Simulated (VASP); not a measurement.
# Mg3Fe (Pmm2) in VASP: notebook

One crystal, Mg3Fe, is run at these levels: PBE+U; tasks: relaxation of cell and atoms.

All numbers are computed with VASP 6.6.1; they aren't measurements. Logs are shortened: lines on timing, memory, paths and dates and some standing lists are left out, and cuts for length are marked.

**1. The structure**

Symmetry: Pmm2, No. 25, orthorhombic system. Conventional cell: a = 2.933 Å, b = 4.670 Å, c = 5.149 Å, α = 90.00°, β = 90.00°, γ = 90.00°. Around Fe (site symmetry mm2) lie 10 Mg at 2.80 to 2.98 Å and 2 Fe at 2.93 Å. Mg (site symmetry mm2) has 10 Mg at 2.80 to 3.13 Å and 2 Fe at 2.80 Å as nearest neighbours. Mg (site symmetry mm2) has 8 Mg at 2.80 to 3.13 Å and 4 Fe at 2.88 Å as nearest neighbours. Around Mg (site symmetry mm2) lie 8 Mg at 2.93 Å and 4 Fe at 2.94 to 2.98 Å.

The cell comes from a database or a generator and needn't be the stable form of this composition.

**2. Relaxation of cell and atoms, PBE+U, collinear spin, ferromagnetic start**

Input file INCAR:

```
PREC = Accurate
ENCUT = 600
EDIFF = 1E-6
ISMEAR = -1
SIGMA = 0.05
LREAL = F
LASPH = T
NELM = 150
ALGO = Normal
ISIF = 3
LWAVE = F
LCHARG = F
ISPIN = 2
MAGMOM = 3 0 0 0
LORBIT = 11
LMAXMIX = 4
LDAU = T
LDAUTYPE = 2
LDAUL = 2 -1
LDAUU = 2 0
LDAUJ = 0 0
LDAUPRINT = 1
GGA = PE
IBRION = 2
NSW = 40
EDIFFG = -0.01
```

Input file KPOINTS:

```
Automatic mesh
0
Gamma
  7 5 4
```

Input file POSCAR:

```
Mg3Fe
1.0
    2.9333910000      0.0000000000      0.0000000000
    0.0000000000      4.6695680000      0.0000000000
    0.0000000000      0.0000000000      5.1488220000
Fe Mg
1 3
Direct
    0.0000000000      0.0000000000      0.1588130000
    0.0000000000      0.5000000000      0.8578410000
    0.5000000000      0.5000000000      0.3201740000
    0.5000000000      0.0000000000      0.6631730000
```

Potentials or basis: VASP PAW PBE potentials, release 64 (Fe, Mg).

On the command line:

```console
$ cat potpaw_PBE.64/Fe/POTCAR potpaw_PBE.64/Mg/POTCAR > POTCAR
$ mpirun -np 1 vasp_std > vasp.out
```

OUTCAR:

```text
PREC = Accurate
   ENCUT = 600
   EDIFF = 1E-6
   ISMEAR = -1
   LREAL = F
   LASPH = T
   NELM = 150
   ISIF = 3
   ISPIN = 2
   LORBIT = 11
   GGA = PE
   IBRION = 2
   NSW = 40
   EDIFFG = -0.01

 ion  position               nearest neighbor table
   1  0.000  0.000  0.159-   2 2.80   2 2.80   3 2.88   3 2.88   3 2.88   3 2.88   4 2.94   4 2.94
                             4 2.98   4 2.98
   2  0.000  0.500  0.858-   3 2.80   3 2.80   1 2.80   1 2.80   4 2.93   4 2.93   4 2.93   4 2.93
                             3 3.13   3 3.13
   3  0.500  0.500  0.320-   2 2.80   2 2.80   1 2.88   1 2.88   1 2.88   1 2.88   4 2.93   4 2.93
                             2 3.13   2 3.13
   4  0.500  0.000  0.663-   3 2.93   3 2.93   2 2.93   2 2.93   2 2.93   2 2.93   1 2.94   1 2.94
                             1 2.98   1 2.98

  LATTYP: Found a simple orthorhombic cell.
 ALAT       =     2.9333910000
 B/A-ratio  =     1.5918668872
 C/A-ratio  =     1.7552457207

  Lattice vectors:

 A1 = (   2.9333910000,   0.0000000000,   0.0000000000)
 A2 = (   0.0000000000,   4.6695680000,   0.0000000000)
 A3 = (   0.0000000000,   0.0000000000,   5.1488220000)

Analysis of symmetry for initial positions (statically):
=====================================================================
 Subroutine PRICEL returns:
 Original cell was already a primitive cell.

 Routine SETGRP: Setting up the symmetry group for a
 simple orthorhombic supercell.

 Subroutine GETGRP returns: Found  4 space group operations
 (whereof  4 operations were pure point group operations)
 out of a pool of  8 trial point group operations.

The static configuration has the point symmetry C_2v.

Analysis of symmetry for dynamics (positions and initial velocities):
=====================================================================
 Subroutine PRICEL returns:
 Original cell was already a primitive cell.

 Routine SETGRP: Setting up the symmetry group for a
 simple orthorhombic supercell.

 Subroutine GETGRP returns: Found  4 space group operations
 (whereof  4 operations were pure point group operations)
 out of a pool of  8 trial point group operations.

The dynamic configuration has the point symmetry C_2v.

Analysis of structural, dynamic, and magnetic symmetry:
=====================================================================
 Subroutine PRICEL returns:
 Original cell was already a primitive cell.

 Routine SETGRP: Setting up the symmetry group for a
 simple orthorhombic supercell.

 Subroutine GETGRP returns: Found  4 space group operations
 (whereof  4 operations were pure point group operations)
 out of a pool of  8 trial point group operations.

The overall configuration has the point symmetry C_2v.

 Subroutine INISYM returns: Found  4 space group operations
 (whereof  4 operations are pure point group operations),
 and found     1 'primitive' translations

----------------------------------------------------------------------------------------

                                     Primitive cell

  volume of cell :      70.5269

  direct lattice vectors                    reciprocal lattice vectors
     2.933391000  0.000000000  0.000000000     0.340902389  0.000000000  0.000000000
     0.000000000  4.669568000  0.000000000     0.000000000  0.214152573  0.000000000
     0.000000000  0.000000000  5.148822000     0.000000000  0.000000000  0.194219183

  length of vectors
     2.933391000  4.669568000  5.148822000     0.340902389  0.214152573  0.194219183

  position of ions in fractional coordinates (direct lattice)
     0.000000000  0.000000000  0.158813000
     0.000000000  0.500000000  0.857841000
     0.500000000  0.500000000  0.320174000
     0.500000000  0.000000000  0.663173000

  ion indices of the primitive-cell ions
   primitive index   ion index
                 1           1
                 2           2
                 3           3
                 4           4

----------------------------------------------------------------------------------------

 KPOINTS: Automatic mesh

Automatic generation of k-mesh.
 Grid dimensions read from file:
 generate k-points for:    7    5    4

 Generating k-lattice:

[... 49 lines left out ...]
   NGX,Y,Z   is equivalent  to a cutoff of  13.60, 14.24, 13.56 a.u.
   NGXF,Y,Z  is equivalent  to a cutoff of  27.20, 28.48, 27.12 a.u.
 SYSTEM =  unknown system
   PREC   = accura    normal or accurate (medium, high low for compatibility)
   ISTART =      0    job   : 0-new  1-cont  2-samecut
   ICHARG =      2    charge: 1-file 2-atom 10-const
   ISPIN  =      2    spin polarized calculation?
   LNONCOLLINEAR =      F non collinear calculations
   LSORBIT =      F    spin-orbit coupling
   LASPH  =      T    aspherical Exc in radial PAW
   ENCUT  =  600.0 eV  44.10 Ry    6.64 a.u.   5.86  9.33 10.28*2*pi/ulx,y,z
   NELM   =    150;   NELMIN=  2; NELMDL= -5     # of ELM steps
   EDIFF  = 0.1E-05   stopping-criterion for ELM
   LREAL  =      F    real-space projection
   EDIFFG = -.1E-01   stopping-criterion for IOM
   NSW    =     40    number of steps for IOM
   IBRION =      2    ionic relax: 0-MD 1-quasi-New 2-CG
   NFREE  =      1    steps in history (QN), initial steepest desc. (CG)
   ISIF   =      3    stress and relaxation
   ISYM   =      2    0-nonsym 1-usesym 2-fastsym
   POTIM  = 0.5000    time-step for ionic-motion
   TEBEG  =    0.0;   TEEND  =   0.0 temperature during run
   PSTRESS=    0.0 pullay stress
   NELECT =      14.0000    total number of electrons
   NUPDOWN=      -1.0000    fix difference up-down
   EMIN   =  10.00;   EMAX   =-10.00  energy-range for DOS
   EFERMI =   0.00;   METHOD = LEGACY
   ISMEAR =    -1;   SIGMA  =   0.05  broadening in eV -4-tet -1-fermi 0-gaus
   EFERMI_NEDOS =   21; number of points for ismear=-14 and -15
   IALGO  =     38    algorithm
   IMIX   =      4    mixing-type and parameters
     AMIX     =   0.40;   BMIX     =  1.00
     AMIX_MAG =   1.60;   BMIX_MAG =  1.00
  volume/ion in A,a.u.               =      17.63       118.98
  Fermi-wavevector in a.u.,A,eV,Ry     =   0.954991  1.804672 12.408623  0.912008
  Thomas-Fermi vector in A             =   2.083788
   LORBIT       =     11    0 simple, 1 ext, 2 COOP (PROOUT), +10 PAW based schemes
 LDA+U is selected, type is set to LDAUTYPE =  2
   angular momentum for each species LDAUL =     2   -1
   U (eV)           for each species LDAUU =   2.0  0.0
   J (eV)           for each species LDAUJ =   0.0  0.0
   GGA     = PE    functional components
   LHFCALC =     F    Hartree Fock is set to
   AEXX    =    0.0000 exact exchange contribution
   IVDW    =     0    specifies the selected vdW correction
   LEPSILON=     F    determine dielectric tensor
   LRPA    =     F    only Hartree local field effects (RPA)
 conjugate gradient relaxation of ions
 spin polarized calculation
  energy-cutoff  :      600.00
  volume of cell :       70.53
 maximum number of plane-waves:      2374
 NGX is ok and might be reduce to    24
   NGX = 11   NGY = 19   NGZ = 21

--------------------------------------- Ionic step        1  -------------------------------------------

 number of electron      14.0000002 magnetization       2.6939856

 Free energy of the ion-electron system (eV)
  ---------------------------------------------------
  ext. energy  EPLUGINS =         0.00000000
  ---------------------------------------------------
  free energy    TOTEN  =       -10.38194737 eV

  energy without entropy =      -10.36773655  energy(sigma->0) =      -10.37484196

------------------------ aborting loop because EDIFF is reached ----------------------------------------

  FORCE on cell =-STRESS in cart. coord.  units (eV):
  Direction    XX          YY          ZZ          XY          YZ          ZX
  --------------------------------------------------------------------------------------
  -------------------------------------------------------------------------------------
  Total        1.9942613      2.8176529      2.3665204      0.0000000      0.0000000      0.0000000
  in kB       45.3041619     64.0093673     53.7608706      0.0000000      0.0000000      0.0000000
  external PRESSURE =      54.3581333 kB  Pullay stress =       0.0000000 kB
[... 95 lines left out ...]
  FREE ENERGIE OF THE ION-ELECTRON SYSTEM (eV)
  ---------------------------------------------------
  free  energy   TOTEN  =       -10.5095984232 eV

  energy  without entropy=      -10.4952124066  energy(sigma->0) =      -10.50240541

[... ionic steps 4 to 10 ...]

--------------------------------------- Ionic step       11  -------------------------------------------

 number of electron      14.0000002 magnetization       2.8398597

------------------------ aborting loop because EDIFF is reached ----------------------------------------
[... 65 lines left out ...]
  FREE ENERGIE OF THE ION-ELECTRON SYSTEM (eV)
  ---------------------------------------------------
  free  energy   TOTEN  =       -10.5123680472 eV

  energy  without entropy=      -10.4979915690  energy(sigma->0) =      -10.50517981

atom =   1  type =  1  l = 2

 onsite density matrix

spin component  1

  0.9178  0.0000  0.0000  0.0000  0.0000
  0.0000  0.9111  0.0000  0.0000  0.0000
  0.0000  0.0000  0.8933  0.0000 -0.0081
  0.0000  0.0000  0.0000  0.9190  0.0000
  0.0000  0.0000 -0.0081  0.0000  0.8899

spin component  2

  0.0775  0.0000  0.0000  0.0000  0.0000
  0.0000  0.0566  0.0000  0.0000  0.0000
  0.0000  0.0000  0.6895  0.0000  0.0590
  0.0000  0.0000  0.0000  0.0979  0.0000
  0.0000  0.0000  0.0590  0.0000  0.6772

 occupancies and eigenvectors

  o =  0.0566  v =  0.0000  0.0000  0.0000  0.0000  0.0000  0.0000  1.0000  0.0000  0.0000  0.0000      0.0000  0.0000  0.0000  0.0000  0.0000  0.0000  0.0000  0.0000  0.0000  0.0000
  o =  0.0775  v =  0.0000  0.0000  0.0000  0.0000  0.0000  1.0000  0.0000  0.0000  0.0000  0.0000      0.0000  0.0000  0.0000  0.0000  0.0000  0.0000  0.0000  0.0000  0.0000  0.0000
  o =  0.0979  v =  0.0000  0.0000  0.0000  0.0000  0.0000  0.0000  0.0000  0.0000 -1.0000 -0.0000      0.0000  0.0000  0.0000  0.0000  0.0000  0.0000  0.0000  0.0000  0.0000  0.0000
  o =  0.6240  v =  0.0000  0.0000  0.0000  0.0000  0.0000  0.0000  0.0000 -0.6695 -0.0000  0.7428      0.0000  0.0000  0.0000  0.0000  0.0000  0.0000  0.0000  0.0000  0.0000  0.0000
  o =  0.7427  v =  0.0000  0.0000  0.0000  0.0000  0.0000  0.0000  0.0000 -0.7428  0.0000 -0.6695      0.0000  0.0000  0.0000  0.0000  0.0000  0.0000  0.0000  0.0000  0.0000  0.0000
  o =  0.8833  v =  0.0000  0.0000  0.6315  0.0000  0.7754  0.0000  0.0000  0.0000  0.0000  0.0000      0.0000  0.0000  0.0000  0.0000  0.0000  0.0000  0.0000  0.0000  0.0000  0.0000
  o =  0.8999  v =  0.0000  0.0000  0.7754 -0.0000 -0.6315  0.0000  0.0000  0.0000  0.0000  0.0000      0.0000  0.0000  0.0000  0.0000  0.0000  0.0000  0.0000  0.0000  0.0000  0.0000
  o =  0.9111  v =  0.0000  1.0000  0.0000  0.0000  0.0000  0.0000  0.0000  0.0000  0.0000  0.0000      0.0000  0.0000  0.0000  0.0000  0.0000  0.0000  0.0000  0.0000  0.0000  0.0000
  o =  0.9178  v =  1.0000  0.0000  0.0000  0.0000  0.0000  0.0000  0.0000  0.0000  0.0000  0.0000      0.0000  0.0000  0.0000  0.0000  0.0000  0.0000  0.0000  0.0000  0.0000  0.0000
  o =  0.9190  v =  0.0000  0.0000  0.0000  1.0000 -0.0000  0.0000  0.0000  0.0000  0.0000  0.0000      0.0000  0.0000  0.0000  0.0000  0.0000  0.0000  0.0000  0.0000  0.0000  0.0000

--------------------------------------- Ionic step       13  -------------------------------------------

 number of electron      14.0000001 magnetization       2.8376229

 Free energy of the ion-electron system (eV)
  ---------------------------------------------------
  ext. energy  EPLUGINS =         0.00000000
  ---------------------------------------------------
  free energy    TOTEN  =       -10.51239645 eV

  energy without entropy =      -10.49793443  energy(sigma->0) =      -10.50516544

 E-fermi :   3.1428     XC(G=0):  -9.3266

 val. band max:        3.1416129821   @ k =   0.2857   0.2000   0.0000
 cond. band min:       3.1669795944   @ k =   0.4286   0.4000   0.0000
 fundamental gap:      0.0253666123
 Fermi energy:         3.1427916681

 spin component 1

 k-point     1 :       0.0000    0.0000    0.0000
  band No.  band energies     occupation
      1      -4.0993      1.00000
      2      -0.4723      1.00000
      3      -0.4187      1.00000
      4      -0.2462      1.00000
      5       0.0131      1.00000
      6       0.0303      1.00000
      7       1.2728      1.00000
      8       1.7161      1.00000
      9       1.8414      1.00000
     10       3.4583      0.00181
     11       6.5982      0.00000
     12       7.5786      0.00000
[... 788 lines left out ...]
  FREE ENERGIE OF THE ION-ELECTRON SYSTEM (eV)
  ---------------------------------------------------
  free  energy   TOTEN  =       -10.5123964545 eV

  energy  without entropy=      -10.4979344298  energy(sigma->0) =      -10.50516544

 reached required accuracy - stopping structural energy minimisation

 total charge

# of ion       s       p       d       tot
------------------------------------------
    1        0.375   0.276   6.113   6.764
    2        0.217   0.149   0.016   0.383
    3        0.212   0.146   0.016   0.374
    4        0.205   0.148   0.015   0.368
--------------------------------------------------
tot          1.009   0.719   6.160   7.888

 magnetization (x)

# of ion       s       p       d       tot
------------------------------------------
    1        0.027   0.005   2.930   2.962
    2       -0.000   0.003  -0.001   0.001
    3       -0.011  -0.006  -0.001  -0.018
    4       -0.010  -0.010  -0.001  -0.021
--------------------------------------------------
tot          0.006  -0.009   2.927   2.924
```

Wall time 9.2 min (1 thread of Intel Xeon Platinum 8375C at 2.90GHz (Ice Lake), shared host); peak memory 0.27 GiB.

Results:

```yaml
Free_energy: -10.5124 eV
Relaxed_volume: 19.46 Å³/atom
Relaxed_cell: a = 3.014 Å, b = 4.869 Å, c = 5.303 Å, α = 90.00°, β = 90.00°, γ = 90.00°
Space_group_after_relaxing_to_0.05_Å: Pmm2 (No. 25)
Energy_gained_by_relaxing: 32.6 meV/atom
Ionic_steps: 13
Pressure_after_relaxing: 0.0 GPa
Largest_force_after_relaxing: 0.009 eV/Å
Band_gap_on_the_k_mesh: none (metal or under the smearing width)
Net_moment: 2.84 μB per cell
Site_moments: Fe +2.96; Mg +0.00, -0.02 μB
Valence_electrons_inside_the_program's_atomic_spheres: Fe 6.76; Mg 0.38, 0.37
```

Forces in eV/Å, atoms in the order of the input:
```
Fe   0.000  0.000  0.008
Mg   0.000  0.000 -0.009
Mg   0.000  0.000 -0.008
Mg   0.000  0.000  0.009
```

The path:
```
step  energy change (eV)  largest force (eV/Å)  pressure (GPa)  volume (Å³)
   1              0.0000                0.3666            5.44        70.53
   2             -0.1243                0.1636            0.65        76.81
   3             -0.1277                0.1291           -0.14        78.16
   4             -0.1276                0.1332           -0.05        78.00
   5             -0.1291                0.0879           -0.02        77.90
   6             -0.1297                0.0695            0.15        77.60
   7             -0.1302                0.0281            0.12        77.72
   8             -0.1303                0.0222           -0.01        77.93
   9             -0.1303                0.0200           -0.05        77.98
  10             -0.1303                0.0204           -0.07        77.97
  11             -0.1303                0.0214           -0.06        77.95
  12             -0.1304                0.0153           -0.03        77.89
  13             -0.1304                0.0094            0.00        77.83
```

Final structure:
```yaml
crystal:
  lattice:
    - [3.01443, 0.00000, 0.00000]
    - [0.00000, 4.86855, 0.00000]
    - [0.00000, 0.00000, 5.30334]
  atoms:
    - { symbol: Fe, position: [0.00000, 0.00000, 0.16305] }
    - { symbol: Mg, position: [0.00000, 0.50000, 0.84968] }
    - { symbol: Mg, position: [0.50000, 0.50000, 0.32618] }
    - { symbol: Mg, position: [0.50000, 0.00000, 0.66109] }
```

Eigenvalues of the final occupation matrices:
| site | spin | trace | eigenvalues |
| --- | --- | --- | --- |
| site 1 d | 1 | 4.53 | 0.88 0.90 0.91 0.92 0.92 |
| site 1 d | 2 | 1.60 | 0.06 0.08 0.10 0.62 0.74 |

Caveat: the U is typed as a test and isn't derived for this compound. The state reached can hang on the start; a lower one may exist.

(Part 1 of 3 ends here.)
